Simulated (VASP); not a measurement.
## Moissanite 6O SiC: NMR shieldings

Aim: NMR shielding tensors and field gradients of Moissanite 6O SiC. The cell has space group Cmc2_1. The start is a cell from a database of measured crystal structures.

Program: VASP 6.6.1. Level of theory: LDA; plane waves and PAW (Si, C), in the first sound run; inputs show where later runs differ. Results are calculated unless marked as measured.

Report form: the programs' logs are mostly left out.

**1. The starting structure**

It takes space group Cmc2_1 (No. 36, orthorhombic). The conventional cell has a = 3.078 Å, b = 5.335 Å, c = 15.122 Å, α = 90.00°, β = 90.00°, γ = 90.00°. Nearest to Si lie 4 C at 1.87 to 1.92 Å. Nearest to Si lie 4 C at 1.87 to 1.91 Å. Nearest to C lie 4 Si at 1.87 to 1.91 Å. Nearest to C lie 4 Si at 1.87 to 1.92 Å. C has 4 Si at 1.87 to 1.92 Å nearest. Farther neighbours are not listed.

**2. Relaxation**

The atoms are relaxed first inside the given cell, which is kept (ISIF = 2), since local probes depend on the positions.

File INCAR:

```
SYSTEM = SiC
PREC = Accurate
ENCUT = 520
EDIFF = 1E-06
NELM = 100
ISMEAR = 0
SIGMA = 0.05
LREAL = .FALSE.
ALGO = Normal
GGA = CA
NBANDS = 36
LWAVE = .FALSE.
LCHARG = .FALSE.
KPAR = 4
IBRION = 2
NSW = 60
ISIF = 2
EDIFFG = -0.01
```

File POSCAR:

```
SiC
1.0
    1.5389000000     -2.6675000000      0.0000000000
    1.5389000000      2.6675000000      0.0000000000
    0.0000000000      0.0000000000     15.1219000000
Si C
6 6
Direct
    0.1643000000      0.8357000000      0.8087600000
    0.8357000000      0.1643000000      0.3087600000
    0.4993000000      0.5007000000      0.9759000000
    0.5007000000      0.4993000000      0.4759000000
    0.8327000000      0.1673000000      0.6420000000
    0.1673000000      0.8327000000      0.1420000000
    0.1710000000      0.8290000000      0.6832000000
    0.8290000000      0.1710000000      0.1832000000
    0.8400000000      0.1600000000      0.5183000000
    0.1600000000      0.8400000000      0.0183000000
    0.5040000000      0.4960000000      0.8497000000
    0.4960000000      0.5040000000      0.3497000000
```

File KPOINTS:

```
Automatic mesh
0
Gamma
8 8 2
0 0 0
```

The projector-augmented-wave data sets are Si and C (PBE family, release 64).

Launch:

```
> mpirun -np 4 vasp_std
```

The job ended after 2.7 min (4 MPI ranks of Intel Xeon 6975P-C (Granite Rapids), shared host; peak memory 1.1 GiB; 11 min of CPU time).

The PAW data sets were made with PBE, though LDA sets exist; this is a small mismatch. The run keeps the 4 symmetry operations of its start, so it cannot find a distortion of lower symmetry.

The steps of the relaxation:

| step | energy less that of the first step (eV) | largest force (eV/Å) |
| --- | --- | --- |
| 1 | 0.0000 | 0.7190 |
| 2 | -0.0288 | 0.6716 |
| 3 | -0.0634 | 0.1802 |
| 4 | -0.0650 | 0.0983 |
| 5 | -0.0653 | 0.0602 |
| 6 | -0.0659 | 0.0341 |
| 7 | -0.0659 | 0.0375 |
| 8 | -0.0661 | 0.0320 |
| 9 | -0.0663 | 0.0470 |
| 10 | -0.0665 | 0.0338 |
| 11 | -0.0666 | 0.0195 |
| 12 | -0.0666 | 0.0218 |
| 13 | -0.0667 | 0.0212 |
| 14 | -0.0668 | 0.0181 |
| 15 | -0.0667 | 0.0505 |
| 16 | -0.0668 | 0.0315 |
| 17 | -0.0668 | 0.0262 |
| 18 | -0.0669 | 0.0102 |
| 19 | -0.0668 | 0.0290 |
| 20 | -0.0669 | 0.0133 |
| 21 | -0.0669 | 0.0087 |

The atoms that moved most (Å):

| atom | dx | dy | dz | length |
| --- | --- | --- | --- | --- |
| C9 | 0.000 | 0.036 | -0.015 | 0.039 |
| C10 | 0.000 | -0.036 | -0.015 | 0.039 |
| C7 | 0.000 | 0.023 | 0.009 | 0.024 |
| C8 | 0.000 | -0.023 | 0.009 | 0.024 |
| C12 | 0.000 | -0.023 | 0.007 | 0.024 |
| C11 | 0.000 | 0.023 | 0.007 | 0.024 |
| Si1 | 0.000 | -0.011 | 0.000 | 0.011 |
| Si2 | 0.000 | 0.011 | 0.000 | 0.011 |

Final coordinates:

```xyz
12
Lattice="1.5389 -2.6675 0.0000 1.5389 2.6675 0.0000 0.0000 0.0000 15.1219" Properties=species:S:1:pos:R:3 pbc="T T T"
Si    1.5389    1.7797   12.2299
Si    1.5389   -1.7797    4.6690
Si    1.5389   -0.0004   14.7518
Si    1.5389    0.0004    7.1909
Si    1.5389   -1.7792    9.7123
Si    1.5389    1.7792    2.1513
C     1.5389    1.7779   10.3403
C     1.5389   -1.7779    2.7793
C     1.5389   -1.7776    7.8232
C     1.5389    1.7776    0.2622
C     1.5389    0.0017   12.8563
C     1.5389   -0.0017    5.2953
```

Numbers from this step:

```yaml
free_energy_toten: -99.5221 eV
fermi_energy: 8.217 eV
pressure: -2.819 GPa
```

At LDA, with these data sets, the largest force is down to 0.0087 eV/Å.

**3. Ground state**

A ground-state run shows first whether the cell has a gap, which the response steps need; its size sets how fine their mesh has to be.

File INCAR:

```
SYSTEM = SiC
PREC = Accurate
ENCUT = 520
EDIFF = 1E-07
NELM = 100
ISMEAR = 0
SIGMA = 0.01
LREAL = .FALSE.
ALGO = Normal
GGA = CA
NBANDS = 36
LORBIT = 11
LWAVE = .FALSE.
LCHARG = .FALSE.
KPAR = 4
```

File POSCAR:

```
SiC
1.0
    1.5389000000     -2.6675000000      0.0000000000
    1.5389000000      2.6675000000      0.0000000000
    0.0000000000      0.0000000000     15.1219000000
Si C
6 6
Direct
    0.1664130676      0.8335869324      0.8087554461
    0.8335869324      0.1664130676      0.3087554461
    0.5000832167      0.4999167833      0.9755273242
    0.4999167833      0.5000832167      0.4755273242
    0.8334902139      0.1665097861      0.6422655367
    0.1665097861      0.8334902139      0.1422655367
    0.1667386835      0.8332613165      0.6837935014
    0.8332613165      0.1667386835      0.1837935014
    0.8331914143      0.1668085857      0.5173407647
    0.1668085857      0.8331914143      0.0173407647
    0.4996764025      0.5003235975      0.8501774269
    0.5003235975      0.4996764025      0.3501774269
```

KPOINTS is that of step 2.

Launch:

```
> mpirun -np 4 vasp_std
```

The job ended after 21 s (4 MPI ranks; peak memory 1.1 GiB).

The gap is read on the k-mesh alone, so it is an upper bound where the band edges lie off the mesh.

This step gave:

```
Fermi energy                   : 8.009 eV
gap on the k-mesh              : 1.962 eV
least direct gap on the k-mesh : 3.082 eV
```

The cell has a gap of 1.96 eV on this mesh and a pressure of -2.8 GPa, which holds the misfit of the given cell and coordinates with this functional, and any error of cutoff, mesh and data sets.

**4. Shielding tensors**

This step: chemical shifts by linear response (GIPAW), LDA; plane waves and PAW (Si, C) (VASP 6.6.1).

LCHIMAG computes the induced currents by linear response. It needs tightly converged orbitals and a cutoff well above the default; LEFG adds the field gradients at no cost.

File INCAR:

```
SYSTEM = SiC
PREC = Accurate
ENCUT = 520
EDIFF = 1E-08
NELM = 100
ISMEAR = 0
SIGMA = 0.01
LREAL = Auto
ALGO = Normal
GGA = CA
NBANDS = 36
LWAVE = .FALSE.
LCHARG = .FALSE.
KPAR = 4
LCHIMAG = .TRUE.
LEFG = .TRUE.
DQ = 0.001
ICHIBARE = 1
LNMR_SYM_RED = .TRUE.
```

POSCAR is that of step 3.

File KPOINTS:

```
Automatic mesh
0
Gamma
10 10 2
0 0 0
```

The projector-augmented-wave data sets are Si and C (LDA family, release 64).

Launch:

```
> mpirun -np 4 vasp_std
```

Elapsed: 15 min, on 4 MPI ranks; peak memory 4.5 GiB.

Numbers from this step:

```yaml
free_energy_toten: -99.8456 eV
fermi_energy: 8.174 eV
pressure: -4.052 GPa
gap_on_the_k_mesh: 1.960 eV
least_direct_gap_on_the_k_mesh: 3.069 eV
```

Valence and core; the G = 0 term is that of a spherical sample. NMR shielding, by row:

| atom | isotropic shielding (ppm) | span (ppm) | skew | isotropic shielding without the G = 0 term (ppm) |
| --- | --- | --- | --- | --- |
| Si1 | 349.6 | 8.375 | 0.9091 | 339.7 |
| Si2 | 349.6 | 8.375 | 0.9091 | 339.7 |
| Si3 | 344.2 | 11.35 | -0.9005 | 334.3 |
| Si4 | 344.2 | 11.35 | -0.9005 | 334.3 |
| Si5 | 338.1 | 6.336 | 0.9908 | 328.2 |
| Si6 | 338.1 | 6.336 | 0.9908 | 328.2 |
| C7 | 147.7 | 1.677 | -0.9758 | 137.7 |
| C8 | 147.7 | 1.677 | -0.9758 | 137.7 |
| C9 | 153.4 | 8.283 | -0.9765 | 143.4 |
| C10 | 153.4 | 8.283 | -0.9765 | 143.4 |
| C11 | 142.8 | 16.37 | 0.9876 | 132.8 |
| C12 | 142.8 | 16.37 | 0.9876 | 132.8 |

Electric field gradients, by row:

| atom | Vxx (V/Å²) | Vyy (V/Å²) | Vzz (V/Å²) | asymmetry |
| --- | --- | --- | --- | --- |
| Si1 | -1.288 | -1.217 | 2.505 | 0.029 |
| Si2 | -1.288 | -1.217 | 2.505 | 0.029 |
| Si3 | 0.22 | 0.072 | -0.292 | 0.509 |
| Si4 | 0.22 | 0.072 | -0.292 | 0.509 |
| Si5 | -1.047 | -1.025 | 2.072 | 0.01 |
| Si6 | -1.047 | -1.025 | 2.072 | 0.01 |
| C7 | -0.249 | -0.097 | 0.346 | 0.441 |
| C8 | -0.249 | -0.097 | 0.346 | 0.441 |
| C9 | -0.329 | -0.228 | 0.557 | 0.181 |
| C10 | -0.329 | -0.228 | 0.557 | 0.181 |
| C11 | -1.201 | -1.105 | 2.306 | 0.042 |
| C12 | -1.201 | -1.105 | 2.306 | 0.042 |

**5. Higher-order stencil**

ICHIBARE = 2 takes the k-derivative for the susceptibility to higher order.

Changes to INCAR since step 4:

```diff
@@ -17,3 +17,3 @@
 DQ = 0.001
-ICHIBARE = 1
+ICHIBARE = 2
 LNMR_SYM_RED = .TRUE.
```

POSCAR is that of step 4.

KPOINTS is that of step 4.

Launch:

```
> mpirun -np 4 vasp_std
```

The job ended after 25 min (4 MPI ranks; peak memory 4.5 GiB; 1.6 h of CPU time).

Valence and core; the G = 0 term is that of a spherical sample. NMR shielding, by row:

| atom | isotropic shielding (ppm) | span (ppm) | skew | isotropic shielding without the G = 0 term (ppm) |
| --- | --- | --- | --- | --- |
| Si1 | 349.6 | 8.378 | 0.9088 | 339.7 |
| Si2 | 349.6 | 8.378 | 0.9088 | 339.7 |
| Si3 | 344.2 | 11.35 | -0.9003 | 334.3 |
| Si4 | 344.2 | 11.35 | -0.9003 | 334.3 |
| Si5 | 338.1 | 6.339 | 0.9904 | 328.2 |
| Si6 | 338.1 | 6.339 | 0.9904 | 328.2 |
| C7 | 147.7 | 1.673 | -0.9773 | 137.7 |
| C8 | 147.7 | 1.673 | -0.9773 | 137.7 |
| C9 | 153.4 | 8.281 | -0.9762 | 143.4 |
| C10 | 153.4 | 8.281 | -0.9762 | 143.4 |
| C11 | 142.8 | 16.37 | 0.9874 | 132.8 |
| C12 | 142.8 | 16.37 | 0.9874 | 132.8 |

Electric field gradients, by row:

(Unchanged from step 4.)

Against the first run the largest change is +0.0 ppm, on Si3.

**6. Summary**

This step: chemical shifts by linear response (GIPAW), LDA; plane waves and PAW (VASP 6.6.1).

Derived from the runs above.

Isotropic shieldings. Cost is wall time times ranks on a shared host. Shieldings by setting:

| run | ENCUT (eV) | k mesh | Si1 a (ppm) | Si3 a (ppm) | Si5 a (ppm) | C7 a (ppm) | C9 a (ppm) | C11 a (ppm) | cost (core minutes) |
| --- | --- | --- | --- | --- | --- | --- | --- | --- | --- |
| first run | 520 | 10x10x2 | 349.6 | 344.2 | 338.1 | 147.7 | 153.4 | 142.8 | 60.74 |
| higher-order stencil | 520 | 10x10x2 | 349.6 | 344.2 | 338.1 | 147.7 | 153.4 | 142.8 | 98.95 |

**7. What came out**

| Property | Result |
| --- | --- |
| Si, isotropic shielding | 338.1, 344.2, 349.6 ppm |
| C, isotropic shielding | 142.8, 147.7, 153.4 ppm |

What this shows: At LDA the isotropic shieldings are Si 338.1, 344.2, 349.6 ppm; C 142.8, 147.7, 153.4 ppm. The widest tensor is that of C11, with a span (largest less smallest principal value) of 16.4 ppm. The largest field gradient is Vzz = 2.50 V/Å² at Si1. Against the first shielding run, the one with higher-order stencil moves the shieldings by at most 0.0100 ppm. Shifts were not obtained, since a shift is the shielding of a reference compound, computed alike, less these values; differences between sites of one element need no reference, and the more shielded site has the lower shift. The G = 0 term is the part set by the sample's shape, taken here for a sphere. No finer mesh was run. The cell has space group Cmc2_1. Within 0.03 Å the cell has the higher symmetry P6_3mc, so small anisotropies below come from that deviation of the entry. The given cell is kept, although it stands at -4.1 GPa at LDA and ENCUT = 520 eV, which holds the mismatch of the given cell with this functional and any basis-set error; the relaxation of the atoms, at LDA and ENCUT = 520 eV, gave -2.8 GPa. Not tabulated here, as repeats of values shown or as unfit to read for their mesh, reference level or band range: gaps (relaxation).

[Lines on the potential files, build, host, timing and source positions are cut from VASP's logs without a mark.]

[Logs are printed without paths, hosts, clocks, repeated set-up lines and the standing remarks that a program may print on its own settings, such as how far it seeks lower states.]

[Hosts, paths, dates, database ids (printed as entryN), source tags and the programs' standing remarks are cut or masked in the printed files.]
